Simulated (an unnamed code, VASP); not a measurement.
**Si24O47 (V_O) in two plane-wave programs**

Wanted: the spread between two codes on one cell, functional and k mesh. Of the first pair: The structure shown is the start of the unnamed-code relaxation below; VASP solves that cell, so the two are compared at the walk's first step.

Main program and level: unnamed code; plane waves, with VASP 6.6.1 beside it; PBEsol.

### 1. Starting point

The cell holds 71 atoms: 24 Si and 47 O. Its edges and angles: a = 9.896 Å, b = 9.896 Å, c = 10.882 Å, α = 90.0°, β = 90.0°, γ = 120.0°. It derives from SiO2 (SiO2 (P3_221)). Nearest the centre at fractional (0.293, 0.428, 0.441): Si5 at 1.66 Å, Si9 at 1.66 Å, O41 at 2.60 Å, O27 at 2.67 Å, O25 at 2.67 Å, O39 at 2.67 Å, O34 at 2.68 Å, O32 at 2.70 Å. The cell carries charge +1.

Coordinates:

```xyz
71
Lattice="9.8960 0.0000 0.0000 -4.9480 8.5702 0.0000 0.0000 0.0000 10.8825" Properties=species:S:1:pos:R:3 pbc="T T T"
Si   -1.1173    2.0171    1.7951
Si    1.3168    2.2746    0.0493
Si   -2.6469    8.5674    3.5851
Si   -1.1444    2.0337    7.2126
Si    1.3529    2.2459    5.4301
Si   -2.6062    8.5326    9.0985
Si   -3.6191    6.3468    1.8193
Si   -1.1397    6.5430    0.0423
Si   -0.1540    4.3080    3.5837
Si    6.2153    6.2865    7.2762
Si   -1.2026    6.5859    5.4437
Si   -0.1586    4.3315    9.0830
Si    3.7343    2.0165    1.8155
Si    6.2302    2.2657   10.8413
Si    7.2336    0.0221    3.6439
Si    3.7845    1.9725    7.2803
Si    6.2247    2.2668    5.4043
Si    7.2768    0.0424    9.0952
Si    1.2603    6.2997    1.8147
Si    3.7780    6.5090    0.0196
Si    4.8375    4.2507    3.6237
Si    1.3030    6.3423    7.2283
Si    3.8014    6.5157    5.4149
Si    4.8086    4.3276    9.0940
O    -1.1063    3.0993    3.0046
O     0.2576    1.7889    1.1515
O     1.3899    1.1135    4.3130
O     2.7534    2.5089    0.6914
O     3.2296    0.5911    2.4652
O    -1.1048    3.1823    8.4480
O     0.8070    3.6140   10.2448
O     0.3322    1.7511    6.6428
O     1.4294    1.1346    9.7229
O     2.8107    2.4953    6.1140
O     3.2795    0.6576    7.8669
O    -3.5494    7.4497    3.0212
O    -1.7053    7.9205    4.8299
O    -2.2211    6.0570    1.1512
O    -1.1232    5.4653    4.2907
O     0.3247    6.8434    0.6321
O     0.8148    4.8901    2.5013
O    -3.5624    7.3842    8.3954
O    -1.6712    7.9020   10.2147
O    -2.2124    6.0501    6.5766
O    -1.1182    5.3943    9.7414
O     0.3021    6.8501    6.1028
O     0.8339    4.9356    7.8907
O     3.8724    3.1839    3.0002
O     5.7206    3.6169    4.7833
O     5.2513    1.7713    1.2168
O     6.3081    1.1690    4.2363
O     7.7655    2.5380    0.6328
O     8.2474    0.5964    2.4343
O     3.8274    3.1201    8.4580
O     5.7457    3.6471   10.1880
O     5.2112    1.7638    6.5748
O     6.3013    1.1785    9.7387
O     7.7582    2.5449    6.1090
O     8.2090    0.5781    7.8825
O     1.3920    7.4636    2.9493
O     3.2919    7.9875    4.8077
O     2.7872    6.0885    1.1344
O     3.8903    5.4457    4.2433
O     5.2343    6.8018    0.6948
O     5.7534    4.8887    2.5044
O     1.3828    7.3949    8.3831
O     3.3142    7.9341   10.2247
O     2.8165    6.0298    6.6215
O     3.8459    5.4551    9.6738
O     5.2730    6.7847    6.1276
O     5.7157    4.8688    7.8860
```

### 2. The unnamed code: relaxation, PBEsol

The unnamed code runs on its default PAW (the set named soft_2) files.

The two programs are compared at the cell with which this relaxation starts, whose forces are those of its first step.

File input.yaml:

```yaml
crystal:
  lattice:
    - [4.94798667, 0.0, 0.0]
    - [-2.47399333, 4.28508215, 0.0]
    - [0.0, 0.0, 5.44123921]
  atoms:
    - { symbol: Si, position: [0.0, 0.47037431, 0.33333333] }
    - { symbol: Si, position: [0.52962569, 0.52962569, 0.0] }
    - { symbol: Si, position: [0.47037431, 0.0, 0.66666667] }
    - { symbol: O, position: [0.1456078, 0.73306497, 0.54780649] }
    - { symbol: O, position: [0.58745717, 0.8543922, 0.88113982] }
    - { symbol: O, position: [0.26693503, 0.41254283, 0.21447315] }
    - { symbol: O, position: [0.41254283, 0.26693503, 0.78552685] }
    - { symbol: O, position: [0.8543922, 0.58745717, 0.11886018] }
    - { symbol: O, position: [0.73306497, 0.1456078, 0.45219351] }
  supercell: [2, 2, 2]
  defects: [{ vacancy: 4 }]
total_charge: 1
basis:
  ecutwfc: 420
  xc_grid: 2
hamiltonian:
  xc: pbesol
kpoints:
  mp_grid: { grid: [1, 1, 1], shift: [0.25, 0.25, 0.25] }
magnetization:
  spin_polarized: true
  initial_magnetization: 1
  spin_locking: { lock_magnetization: hard }
scf:
  occupations: { method: fixed }
  max_iter: 80
output:
  forces: true
  charged_corrections: { epsilon: [2.49, 2.49, 2.52], static_epsilon: [4.62, 4.62, 4.85] }
relax:
  f_tol: 0.02
  max_steps: 80
  random_displacement: { amplitude: 0.05, seed: 6570 }
checkpoint:
  write: "../qp1_M1.relax.run"
  compress: false
  write_wavefunctions: true
  write_every: 100000
```

On the command line:

```
dft run input.yaml --threads 8 --pin off --max-ram 22609MiB --backend cpu --events-out ev --progress --plain --runs-dir out
```

Numbers of over 12 decimals in the logs are rounded to 6 here.

What it wrote:

```text
Engine: dft, aarch64-unknown-linux-gnu
Pseudopotentials: kind: paw
Pseudopotential: Si, paw, valence charge 4, recommended cutoff 420 eV (normal), Si.paw
Pseudopotential: O, paw, valence charge 6, recommended cutoff 420 eV (normal), O.paw
Functional definition: PBEsol
  exchange = pbesol_x
  correlation = pbesol_c
Crystal: 71 atoms, lattice volume = 922.944 Å³
Basis set: ecut = 420 eV, 18049 PW (Γ), exchange–correlation on 144×144×150 points (8 copies of the dense FFT grid, shifted against one another)
Bands: 260, of which v1, the nominal top of the filled ones, is band 189 counted from 1 (188 counted from 0)
Symmetry: 1 space group operations
k-points: 1
Non-local potential: Si, projectors of the file, l = 0: 2, l = 1: 2, l = 2: 2
Non-local potential: O, projectors of the file, l = 0: 2, l = 1: 2, l = 2: 1
PAW form: soft (Blöchl's): semilocal exchange-correlation on the pseudo side does not see the compensation charge
PAW frozen core: Si, regenerated for the run's functional, and the local potential with it (the file was generated under x = pbe(κ = 0.804, μ = 0.219515), c = pbe(β = 0.066725))
PAW frozen core: O, regenerated for the run's functional, and the local potential with it (the file was generated under x = pbe(κ = 0.804, μ = 0.219515), c = pbe(β = 0.066725))
PAW one-centre angular grid: Si, 110 points (default); XC on 64 Gauss nodes
PAW one-centre angular grid: O, 110 points (default); XC on 64 Gauss nodes
Initial density: superposition of atomic densities (chi_scale 0.1, normalization cell, long waves kept (reshape's long-wave potential 0.19 eV rms))
Starting moments: Σ|m| = 1 μB on 71 of 71 sites
Initial wavefunctions: pseudopotential atomic-orbital guess
Functional: x = pbesol(κ = 0.804, μ = 0.123457), c = pbesol(β = 0.046)
SCF iter   1: F=—  HF=-41393.679381 eV  |F-HF|=—  |Δ(HF+E_count)|=         —  Δρ=6.28e-2 (↑6.16e-2 ↓6.28e-2)  dr2=1.33e2  dr2_m=1.26e-1  M=1.000 μB ∫|m|=1.043 μB  β_m=0.30  ethr=3.10e-3  ⟨swp⟩=4.0  Hψ=1698  notcnv=0  defer=136
preconditioner: auto → Resta (q_TF=auto, 2.350 Å⁻¹)  ε∞=2.8  [insulator: Δε(μ)=2.957 eV  Ē_g=17.729 eV  n_scr=212 (ndim 8)  ℏωp=23.7 eV  f_vac=0.006  ε∞_Penn≈2.8]
spin=Collinear: Resta preconditioning applied to the charge; magnetization (m = ρ↑ − ρ↓) channel mixes plain (no charge-response kernel on spin).
SCF iter   2: F=—  HF=-41361.269954 eV  |F-HF|=—  |Δ(HF+E_count)|=    3.24e1  Δρ=2.90e-2 (↑2.82e-2 ↓2.90e-2)  dr2=2.83e1  dr2_m=6.21e-2  M=1.000 μB ∫|m|=1.032 μB  β_m=0.41  ethr=3.10e-3  ⟨swp⟩=3.0  Hψ=929  notcnv=0  defer=138
SCF iter   3: F=—  HF=-41354.642262 eV  |F-HF|=—  |Δ(HF+E_count)|=    6.63e0  Δρ=1.29e-2 (↑1.28e-2 ↓1.29e-2)  dr2=2.92e0  dr2_m=1.15e-2  M=1.000 μB ∫|m|=1.059 μB  β_m=0.67  ethr=3.10e-3  ⟨swp⟩=3.0  Hψ=802  notcnv=0  defer=138
SCF iter   4: F=—  HF=-41354.511624 eV  |F-HF|=—  |Δ(HF+E_count)|=   1.31e-1  Δρ=1.52e-3 (↑1.47e-3 ↓1.52e-3)  dr2=8.80e-2  dr2_m=2.42e-4  M=1.000 μB ∫|m|=1.044 μB  β_m=0.67  ethr=7.75e-4  ⟨swp⟩=3.5  Hψ=920  notcnv=0  defer=139
SCF iter   5: F=—  HF=-41354.539333 eV  |F-HF|=—  |Δ(HF+E_count)|=   2.77e-2  Δρ=7.13e-4 (↑6.79e-4 ↓7.13e-4)  dr2=1.66e-2  dr2_m=4.30e-5  M=1.000 μB ∫|m|=1.042 μB  β_m=0.73  ethr=2.33e-5  ⟨swp⟩=3.5  Hψ=768  notcnv=0  defer=139
SCF iter   6: F=—  HF=-41354.554852 eV  |F-HF|=—  |Δ(HF+E_count)|=   1.55e-2  Δρ=3.52e-4 (↑3.28e-4 ↓3.52e-4)  dr2=3.44e-3  dr2_m=9.39e-6  M=1.000 μB ∫|m|=1.041 μB  β_m=0.74  ethr=4.41e-6  ⟨swp⟩=3.0  Hψ=769  notcnv=0  defer=139
SCF iter   7: F=—  HF=-41354.556433 eV  |F-HF|=—  |Δ(HF+E_count)|=   1.58e-3  Δρ=9.75e-5 (↑9.50e-5 ↓9.75e-5)  dr2=2.86e-4  dr2_m=7.72e-7  M=1.000 μB ∫|m|=1.042 μB  β_m=0.74  ethr=9.11e-7  ⟨swp⟩=2.0  Hψ=891  notcnv=0  defer=139
SCF iter   8: F=—  HF=-41354.556701 eV  |F-HF|=—  |Δ(HF+E_count)|=   2.68e-4  Δρ=5.24e-5 (↑4.98e-5 ↓5.24e-5)  dr2=7.66e-5  dr2_m=2.15e-7  M=1.000 μB ∫|m|=1.042 μB  β_m=0.68  ethr=7.57e-8  ⟨swp⟩=2.0  Hψ=765  notcnv=0  defer=139
SCF iter   9: F=-41354.556751 eV  HF=-41354.556740 eV  |F-HF|=1.04e-5  |Δ(HF+E_count)|=   3.97e-5  Δρ=1.20e-5 (↑1.17e-5 ↓1.20e-5)  dr2=4.75e-6  dr2_m=2.51e-8  M=1.000 μB ∫|m|=1.042 μB  ethr=2.65e-9  ⟨swp⟩=2.0  Hψ=1549  notcnv=0
SCF 1 converged in 9 iterations: F = -41354.556751 eV  dr2 = 4.75e-6
  greatest PAW one-centre occupation: 0.866 electrons in one spin orbital (limit 2), on the O atom at site 25 (counted from 0), in its partial waves of l = 0
relax step   1: F+E_penalty+E_count = -41354.55675075 eV  Δ(F+E_penalty+E_count) = +0.000e0 eV  max|allowed force component| = 4.041e0 eV/Å  Δτ_max = 0.0000 Å  (9 SCF iters, dr2 threshold 1.00e-5 eV, accepted)
Initial density: handed on by an earlier stage of this run
Starting moments: Σ|m| = 1 μB on 71 of 71 sites; this step starts from the density that it was given
Initial wavefunctions: those handed on with the density
iter 1 solved again at ethr=8.01e-5 eV; its pass at ethr=3.10e-3 eV (dr2=3.02e-1 eV) is discarded
[...]
k-point 0 ↓: bands = [... 185 lower, 2.1665, 2.1981, 2.2138, 4.0786, 8.2124, 8.7728, 9.3501, 9.5796, ... 67 higher]
--- Relaxed structure (9 steps of the walk, 9 accepted, 0 SCFs on fresh bases) ---
  F+E_penalty+E_count = -41358.13517621 eV   max|allowed force component| = 9.348e-3 eV/Å
  atoms:
    - { symbol: Si, position: [-0.00238556, 0.228324, 0.166066] }
    - { symbol: Si, position: [0.263716, 0.263063, -0.00153456] }
    - { symbol: Si, position: [0.236122, -0.00878724, 0.327124] }
    - { symbol: O, position: [0.074745, 0.352045, 0.282433] }
    - { symbol: O, position: [0.133531, 0.204302, 0.107306] }
    - { symbol: O, position: [0.211520, 0.127160, 0.392602] }
    - { symbol: O, position: [0.426234, 0.291494, 0.056752] }
    - { symbol: O, position: [0.369188, 0.071219, 0.223157] }
    - { symbol: Si, position: [-0.00613583, 0.242592, 0.665957] }
    - { symbol: Si, position: [0.261889, 0.257711, 0.496157] }
    - { symbol: Si, position: [0.231882, -0.00215373, 0.833241] }
    - { symbol: O, position: [0.075146, 0.370750, 0.773105] }
    - { symbol: O, position: [0.292890, 0.426093, 0.940381] }
    - { symbol: O, position: [0.127252, 0.223030, 0.591963] }
    - { symbol: O, position: [0.201850, 0.130567, 0.892474] }
    - { symbol: O, position: [0.425539, 0.309095, 0.561323] }
    - { symbol: O, position: [0.355969, 0.075740, 0.720360] }
    - { symbol: Si, position: [-0.00253925, 0.733468, 0.163155] }
    - { symbol: Si, position: [0.265663, 0.765402, 0.000725062] }
    - { symbol: Si, position: [0.237715, 0.489341, 0.332064] }
    - { symbol: O, position: [0.069839, 0.867064, 0.269198] }
    - { symbol: O, position: [0.289055, 0.907117, 0.428494] }
    - { symbol: O, position: [0.133974, 0.705782, 0.108287] }
    - { symbol: O, position: [0.217811, 0.607073, 0.418916] }
    - { symbol: O, position: [0.423585, 0.787821, 0.065218] }
    - { symbol: O, position: [0.373186, 0.565448, 0.231368] }
    - { symbol: Si, position: [-0.00180061, 0.733235, 0.666954] }
    - { symbol: Si, position: [0.269382, 0.760367, 0.507646] }
    - { symbol: Si, position: [0.237797, 0.502386, 0.833542] }
    - { symbol: O, position: [0.069259, 0.862456, 0.775720] }
    - { symbol: O, position: [0.296979, 0.927990, 0.938634] }
    - { symbol: O, position: [0.134471, 0.706292, 0.609990] }
    - { symbol: O, position: [0.208804, 0.635273, 0.893137] }
    - { symbol: O, position: [0.435242, 0.805854, 0.568079] }
    - { symbol: O, position: [0.369440, 0.575667, 0.726106] }
    - { symbol: Si, position: [0.500543, 0.236263, 0.164765] }
    - { symbol: Si, position: [0.770125, 0.271666, 0.00213245] }
    - { symbol: Si, position: [0.734270, -0.00129229, 0.334576] }
    - { symbol: O, position: [0.566590, 0.368178, 0.272497] }
[...]
- { symbol: Si, position: [0.495084, 0.238891, 0.666845] }
    - { symbol: Si, position: [0.756380, 0.265581, 0.497139] }
    - { symbol: Si, position: [0.742165, 0.00527765, 0.836038] }
[...]
- { symbol: Si, position: [0.503557, 0.733651, 0.168879] }
    - { symbol: Si, position: [0.766430, 0.766302, -0.0022305] }
    - { symbol: Si, position: [0.730519, 0.502211, 0.330692] }
[...]
- { symbol: O, position: [0.928817, 0.791973, 0.053849] }
    - { symbol: O, position: [0.862723, 0.572935, 0.223916] }
    - { symbol: Si, position: [0.506416, 0.740463, 0.672003] }
    - { symbol: Si, position: [0.766847, 0.767277, 0.500069] }
    - { symbol: Si, position: [0.734708, 0.501415, 0.833467] }
    - { symbol: O, position: [0.578561, 0.868846, 0.780734] }
    - { symbol: O, position: [0.800784, 0.932660, 0.942990] }
    - { symbol: O, position: [0.636292, 0.709591, 0.608118] }
    - { symbol: O, position: [0.704465, 0.635696, 0.889791] }
    - { symbol: O, position: [0.929302, 0.793271, 0.557490] }
    - { symbol: O, position: [0.862692, 0.570248, 0.723643] }
```

Wall time 1.8 min (8 threads of Arm Neoverse V2, shared host); peak memory 2.7 GiB.

[end of part 1 of 3]

[Lines on the potential files, build, host, timing and source positions are cut from VASP's logs without a mark.]

[Logs are printed without paths, hosts, clocks, repeated set-up lines and the standing remarks that a program may print on its own settings, such as how far it seeks lower states.]

[Hosts, paths, dates, database ids (printed as entryN), source tags and the programs' standing remarks are cut or masked in the printed files.]

[VASP runs that did not converge can be left out without a line of their own.]
